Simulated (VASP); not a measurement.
# Si7SbO16 (a cell with a defect) (Cristobalite) in VASP: a series of runs

One crystal, Si7SbO16 (a cell with a defect) (Cristobalite), is run at these levels: PBE; tasks: electric field gradients.

Program: VASP 6.6.1. These are calculated values, not measurements. Logs are shortened: lines on timing, memory, paths and dates and some standing lists are left out, and cuts for length are marked.

**1. The structure**

The cell holds a defect, 24 atoms: a = 8.562 Å, b = 8.562 Å, c = 7.046 Å, α = 65.70°, β = 65.70°, γ = 48.59°.

**2. Electric field gradients, PBE**

File INCAR:

```
SYSTEM = Si7SbO16
PREC     = Accurate       ! precision mode
ENCUT    = 520            ! plane-wave cutoff, eV
EDIFF    = 1E-8           ! SCF threshold, eV
ISMEAR   = -1             ! smearing method
SIGMA    = 0.01           ! smearing width, eV
LREAL    = Auto         
LASPH    = .TRUE.         ! aspherical terms in the spheres
NELM     = 100            ! most SCF steps
ALGO     = Fast           ! electronic algorithm
ISIF     = 2              ! what is computed and relaxed
LWAVE    = .FALSE.        ! write WAVECAR
LCHARG   = .FALSE.        ! write CHGCAR
GGA      = PE             ! functional
LEFG     = .TRUE.       
NELECT   = 130.0        
NBANDS   = 82             ! bands
```

File KPOINTS:

```
Automatic mesh
0
G
  3 3 3
  0 0 0
```

File POSCAR:

```
Si7SbO16
1.0
    0.0000000000      4.9820000000      6.9630000000
    4.9820000000      0.0000000000      6.9630000000
    4.9820000000      4.9820000000      0.0000000000
Sb Si O
1 7 16
Direct
    0.0000000000      0.0000000000      0.2989700000
    0.5000000000      0.5000000000      0.7989700000
    0.4239700000      0.8260300000      0.3750000000
    0.9239700000      0.3260300000      0.8750000000
    0.2500000000      0.2500000000      0.4510300000
    0.7500000000      0.7500000000      0.9510300000
    0.0760300000      0.6739700000      0.1250000000
    0.5760300000      0.1739700000      0.6250000000
    0.0208550000      0.1572750000      0.0826150000
    0.5208550000      0.6572750000      0.5826150000
    0.3857450000      0.0423850000      0.3541450000
    0.8857450000      0.5423850000      0.8541450000
    0.4072750000      0.2708550000      0.4892550000
    0.9072750000      0.7708550000      0.9892550000
    0.2923850000      0.6357450000      0.9677250000
    0.7923850000      0.1357450000      0.4677250000
    0.1142550000      0.4576150000      0.2822750000
    0.6142550000      0.9576150000      0.7822750000
    0.0927250000      0.2291450000      0.6673850000
    0.5927250000      0.7291450000      0.1673850000
    0.2076150000      0.8642550000      0.3958550000
    0.7076150000      0.3642550000      0.8958550000
    0.4791450000      0.3427250000      0.7607450000
    0.9791450000      0.8427250000      0.2607450000
```

Potentials or basis: VASP PAW PBE potentials, release 64 (Sb, Si, O).

The run is started by

```
$ cat potpaw_PBE.64/Sb/POTCAR potpaw_PBE.64/Si/POTCAR potpaw_PBE.64/O/POTCAR > POTCAR
$ mpirun -np 1 vasp_std > vasp.out
```

OUTCAR:

```text
SYSTEM = Si7SbO16
   PREC = Accurate
   ENCUT = 520
   EDIFF = 1E-8
   ISMEAR = -1
   LREAL = Auto
   LASPH = .TRUE.
   NELM = 100
   ISIF = 2
   GGA = PE
   NELECT = 130.0

 ion  position               nearest neighbor table
   1  0.000  0.000  0.299-  24 1.60   9 1.60  21 1.61  16 1.61   3 3.08   4 3.08   7 3.08   8 3.08

   2  0.500  0.500  0.799-  23 1.60  10 1.60  22 1.61  15 1.61   3 3.08   4 3.08   7 3.08   8 3.08

   3  0.424  0.826  0.375-  11 1.60  21 1.60  20 1.61  10 1.61   1 3.08   2 3.08   5 3.08   6 3.08
[... 13 lines left out ...]
  11  0.386  0.042  0.354-   3 1.60   5 1.61
  12  0.886  0.542  0.854-   4 1.60   6 1.61
  13  0.407  0.271  0.489-   5 1.60   8 1.61
  14  0.907  0.771  0.989-   6 1.60   7 1.61
[... 8 lines left out ...]
  23  0.479  0.343  0.761-   2 1.60   8 1.61
  24  0.979  0.843  0.261-   1 1.60   7 1.61

  LATTYP: Found a body centered tetragonal cell.
 ALAT       =     7.0456119677
 C/A-ratio  =     1.9765493847

  Lattice vectors:

 A1 = (  -4.9820000000,   0.0000000000,   6.9630000000)
 A2 = (   4.9820000000,   0.0000000000,   6.9630000000)
 A3 = (   0.0000000000,   4.9820000000,  -6.9630000000)

Analysis of symmetry for initial positions (statically):
=====================================================================
 Subroutine PRICEL returns:
 Original cell was already a primitive cell.

 Routine SETGRP: Setting up the symmetry group for a
 body centered tetragonal supercell.

 Subroutine GETGRP returns: Found  2 space group operations
 (whereof  2 operations were pure point group operations)
 out of a pool of 16 trial point group operations.

The static configuration has the point symmetry C_2 .

Analysis of symmetry for dynamics (positions and initial velocities):
=====================================================================
 Subroutine PRICEL returns:
 Original cell was already a primitive cell.

 Routine SETGRP: Setting up the symmetry group for a
 body centered tetragonal supercell.

 Subroutine GETGRP returns: Found  2 space group operations
 (whereof  2 operations were pure point group operations)
 out of a pool of 16 trial point group operations.

The dynamic configuration has the point symmetry C_2 .

 Subroutine INISYM returns: Found  2 space group operations
 (whereof  2 operations are pure point group operations),
 and found     1 'primitive' translations

----------------------------------------------------------------------------------------

                                     Primitive cell

  volume of cell :     345.6478

  direct lattice vectors                    reciprocal lattice vectors
     0.000000000  4.982000000  6.963000000    -0.100361301  0.100361301  0.071808129
     4.982000000  0.000000000  6.963000000     0.100361301 -0.100361301  0.071808129
     4.982000000  4.982000000  0.000000000     0.100361301  0.100361301 -0.071808129

  length of vectors
     8.561757588  8.561757588  7.045611968     0.159063474  0.159063474  0.159063474

  position of ions in fractional coordinates (direct lattice)
     0.000000000  0.000000000  0.298970000
     0.500000000  0.500000000  0.798970000
     0.423970000  0.826030000  0.375000000
     0.923970000  0.326030000  0.875000000
     0.250000000  0.250000000  0.451030000
     0.750000000  0.750000000  0.951030000
[... 16 lines left out ...]
     0.479145000  0.342725000  0.760745000
     0.979145000  0.842725000  0.260745000

  ion indices of the primitive-cell ions
   primitive index   ion index
                 1           1
                 2           2
                 3           3
                 4           4
                 5           5
                 6           6
[... 16 lines left out ...]
                23          23
                24          24

----------------------------------------------------------------------------------------

 KPOINTS: Automatic mesh

Automatic generation of k-mesh.
 Grid dimensions read from file:
 generate k-points for:    3    3    3

 Generating k-lattice:

[... 37 lines left out ...]
   PREC   = accura    normal or accurate (medium, high low for compatibility)
   ISTART =      0    job   : 0-new  1-cont  2-samecut
   ICHARG =      2    charge: 1-file 2-atom 10-const
   ISPIN  =      1    spin polarized calculation?
   LNONCOLLINEAR =      F non collinear calculations
   LSORBIT =      F    spin-orbit coupling
   LASPH  =      T    aspherical Exc in radial PAW
   ENCUT  =  520.0 eV  38.22 Ry    6.18 a.u.  15.92 15.92 13.10*2*pi/ulx,y,z
   NELM   =    100;   NELMIN=  2; NELMDL= -5     # of ELM steps
   EDIFF  = 0.1E-07   stopping-criterion for ELM
   LREAL  =      T    real-space projection
   EDIFFG = 0.1E-06   stopping-criterion for IOM
   NSW    =      0    number of steps for IOM
   IBRION =     -1    ionic relax: 0-MD 1-quasi-New 2-CG
   NFREE  =      0    steps in history (QN), initial steepest desc. (CG)
   ISIF   =      2    stress and relaxation
   ISYM   =      2    0-nonsym 1-usesym 2-fastsym
   POTIM  = 0.5000    time-step for ionic-motion
   TEBEG  =    0.0;   TEEND  =   0.0 temperature during run
   PSTRESS=    0.0 pullay stress
   NELECT =     130.0000    total number of electrons
   NUPDOWN=      -1.0000    fix difference up-down
   EMIN   =  10.00;   EMAX   =-10.00  energy-range for DOS
   EFERMI =   0.00;   METHOD = LEGACY
   ISMEAR =    -1;   SIGMA  =   0.01  broadening in eV -4-tet -1-fermi 0-gaus
   EFERMI_NEDOS =   21; number of points for ismear=-14 and -15
   IALGO  =     68    algorithm
   IMIX   =      4    mixing-type and parameters
     AMIX     =   0.40;   BMIX     =  1.00
     AMIX_MAG =   1.60;   BMIX_MAG =  1.00
  volume/ion in A,a.u.               =      14.40        97.19
  Fermi-wavevector in a.u.,A,eV,Ry     =   1.181711  2.233110 18.999737  1.396441
  Thomas-Fermi vector in A             =   2.317979
   LORBIT       =      0    0 simple, 1 ext, 2 COOP (PROOUT), +10 PAW based schemes
   GGA     = PE    functional components
   LHFCALC =     F    Hartree Fock is set to
   AEXX    =    0.0000 exact exchange contribution
   IVDW    =     0    specifies the selected vdW correction
   LEPSILON=     F    determine dielectric tensor
   LRPA    =     F    only Hartree local field effects (RPA)
 non-spin polarized calculation
 RMM-DIIS sequential band-by-band and
  energy-cutoff  :      520.00
  volume of cell :      345.65
 maximum number of plane-waves:      9331
   NGX = 31   NGY = 31   NGZ = 27

 number of electron     130.0000016 magnetization

 Free energy of the ion-electron system (eV)
  ---------------------------------------------------
  ext. energy  EPLUGINS =         0.00000000
  ---------------------------------------------------
  free energy    TOTEN  =      -163.86722776 eV

  energy without entropy =     -163.86722776  energy(sigma->0) =     -163.86722776

 E-fermi :   7.0647     XC(G=0):  -8.7044

 val. band max:        6.7758682628   @ k =  -0.3333   0.0000   0.3333
 cond. band min:       7.5558535201   @ k =  -0.3333   0.3333   0.0000
 fundamental gap:      0.7799852573
 Fermi energy:         7.0647105940

 k-point     1 :       0.0000    0.0000    0.0000
  band No.  band energies     occupation
      1     -20.1392      2.00000
      2     -18.7713      2.00000
      3     -18.3093      2.00000
      4     -18.2619      2.00000
      5     -18.2563      2.00000
      6     -18.1670      2.00000
[... 789 lines left out ...]
     76       9.9789      0.00000
     77      10.2260      0.00000
 [bands above 77 left out]

------------------------ aborting loop because EDIFF is reached ----------------------------------------

  FORCE on cell =-STRESS in cart. coord.  units (eV):
  Direction    XX          YY          ZZ          XY          YZ          ZX
  --------------------------------------------------------------------------------------
  -------------------------------------------------------------------------------------
  Total       69.6993194     69.6993194     74.2829717      0.0437826      0.2773259     -0.2773272
  in kB      323.0764355    323.0764355    344.3229852      0.2029449      1.2854853     -1.2854914
  external PRESSURE =     330.1586187 kB  Pullay stress =       0.0000000 kB

 VOLUME and BASIS-vectors are now :
 -----------------------------------------------------------------------------
  energy-cutoff  :      520.00
  volume of cell :      345.65
      direct lattice vectors                 reciprocal lattice vectors
     0.000000000  4.982000000  6.963000000    -0.100361301  0.100361301  0.071808129
     4.982000000  0.000000000  6.963000000     0.100361301 -0.100361301  0.071808129
     4.982000000  4.982000000  0.000000000     0.100361301  0.100361301 -0.071808129

 POSITION                                       TOTAL-FORCE (eV/Angst)
 -----------------------------------------------------------------------------------
      1.48947      1.48947      0.00000         0.028259      0.028259      0.000000
      6.47147      6.47147      6.96300         0.064469      0.064469      0.000000
      5.98353      3.98047      8.70375        -0.191039      0.425598      0.260711
      5.98353      8.96247      8.70375        -0.206413     -0.234573      0.205118
      3.49253      3.49253      3.48150        -0.092222     -0.195787     -0.077740
      8.47453      8.47453     10.44450        -0.195787     -0.092222      0.077740
[... 16 lines left out ...]
      5.49749      6.17713      5.72268         0.241980     -0.068627     -0.526869
      5.49749      6.17713     12.68568       -11.689736     -3.653345    -15.711737
 -----------------------------------------------------------------------------------
    total drift:                               -0.019578     -0.019660      0.000003

  FREE ENERGIE OF THE ION-ELECTRON SYSTEM (eV)
  ---------------------------------------------------
  free  energy   TOTEN  =      -163.8672277646 eV

  energy  without entropy=     -163.8672277646  energy(sigma->0) =     -163.86722776

 Electric field gradients (V/A^2)
---------------------------------------------------------------------
 ion       V_xx      V_yy      V_zz      V_xy      V_xz      V_yz
---------------------------------------------------------------------
   1      10.480    10.481   -20.962    -1.435     6.524    -6.525
   2       0.776     0.777    -1.553     0.245     2.130    -2.131
   3       1.710     1.426    -3.135     0.119     2.313     1.062
   4       1.510    -1.532     0.022    -0.107     1.482     1.136
   5       0.567     0.664    -1.231    -0.095    -1.314     1.630
   6       0.665     0.567    -1.231    -0.095    -1.631     1.313
[... 16 lines left out ...]
  23      41.122   -45.188     4.066    17.572    57.629    12.675
  24      45.080   -42.468    -2.612    16.383    51.801    10.962
---------------------------------------------------------------------

 Electric field gradients after diagonalization (V/A^2)
 (convention: |V_zz| > |V_xx| > |V_yy|)
----------------------------------------------------------------------
 ion       V_xx      V_yy      V_zz     asymmetry (V_yy - V_xx)/ V_zz
----------------------------------------------------------------------
   1      14.329     9.046   -23.374       0.226
   2       2.677     1.021    -3.698       0.448
   3       2.836     1.384    -4.220       0.344
   4      -2.319    -0.174     2.493       0.860
   5       2.053     0.513    -2.566       0.600
   6       2.054     0.512    -2.566       0.601
[... 16 lines left out ...]
  23     -48.749   -37.939    86.688       0.125
  24     -45.619   -35.777    81.396       0.121
----------------------------------------------------------------------

           NMR quadrupolar parameters

 Cq : quadrupolar parameter    Cq=e*Q*V_zz/h
 eta: asymmetry parameters     (V_yy - V_xx)/ V_zz
 Q  : nuclear electric quadrupole moment in mb (millibarn)
----------------------------------------------------------------------
 ion       Cq(MHz)       eta       Q (mb)
----------------------------------------------------------------------
   1      -0.057       0.226       1.000
   2      -0.009       0.448       1.000
   3      -0.010       0.344       1.000
   4       0.006       0.860       1.000
   5      -0.006       0.600       1.000
   6      -0.006       0.601       1.000
[... 16 lines left out ...]
  23       0.210       0.125       1.000
  24       0.197       0.121       1.000
----------------------------------------------------------------------
```

Run time: 13 min. Hardware: 1 thread of Intel Xeon 6975P-C (Granite Rapids), shared host; peak memory 0.59 GiB.

Results:

| Item | Value |
| --- | --- |
| Free energy | -163.8672 eV |
| Largest force | 19.921 eV/Å |
| Band gap on the k mesh | 0.78 eV, indirect (least direct gap 0.84 eV) |

Forces on the atoms (eV/Å):
```
Sb    0.028   0.028   0.000
Si    0.064   0.064   0.000
Si   -0.191   0.426   0.261
Si   -0.206  -0.235   0.205
Si   -0.092  -0.196  -0.078
Si   -0.196  -0.092   0.078
Si   -0.235  -0.206  -0.205
Si    0.426  -0.191  -0.261
O    -3.653 -11.690  15.712
O    -0.069   0.242   0.527
O    -0.138   0.059   0.594
O    -0.087  -0.198   0.478
O     0.157  -0.149   0.341
O     0.029  -0.140   0.331
O    -0.040   0.089   0.404
O    18.184  -2.194  -5.371
O    -0.198  -0.087  -0.478
O     0.059  -0.138  -0.594
O    -0.140   0.029  -0.331
O    -0.149   0.157  -0.341
O    -2.194  18.184   5.371
O     0.089  -0.040  -0.404
O     0.242  -0.069  -0.527
O   -11.690  -3.653 -15.712
```

Electric field gradients, principal values (V/Å²):
```
atom      Vxx      Vyy      Vzz
1 Sb    9.046   14.329  -23.374
2 Si    1.021    2.677   -3.698
3 Si    1.384    2.836   -4.220
4 Si   -0.174   -2.319    2.493
5 Si    0.513    2.053   -2.566
6 Si    0.512    2.054   -2.566
7 Si   -0.174   -2.320    2.494
8 Si    1.384    2.837   -4.220
 9 O  -35.773  -45.617   81.390
10 O  -37.935  -48.747   86.682
11 O  -37.309  -49.547   86.856
12 O  -37.095  -48.933   86.028
13 O  -36.718  -49.531   86.249
14 O  -36.614  -49.120   85.734
15 O  -36.192  -49.723   85.915
16 O  -35.158  -46.277   81.435
17 O  -37.091  -48.934   86.025
18 O  -37.303  -49.549   86.853
19 O  -36.611  -49.117   85.728
20 O  -36.714  -49.529   86.243
21 O  -35.163  -46.275   81.438
22 O  -36.197  -49.722   85.918
23 O  -37.939  -48.749   86.688
24 O  -35.777  -45.619   81.396
```

Caveat: the cell carries a net charge on a neutralising background, which shifts energy and pressure; the cell is charged against a uniform background, so pressure and absolute levels hang on convention; the pressure on the cell as given is tens of GPa; spin-orbit coupling is left out, which moves the levels of the heavy elements. A hybrid or GW would open this gap; PBE tends to underestimate it.

[end of part 1 of 2]
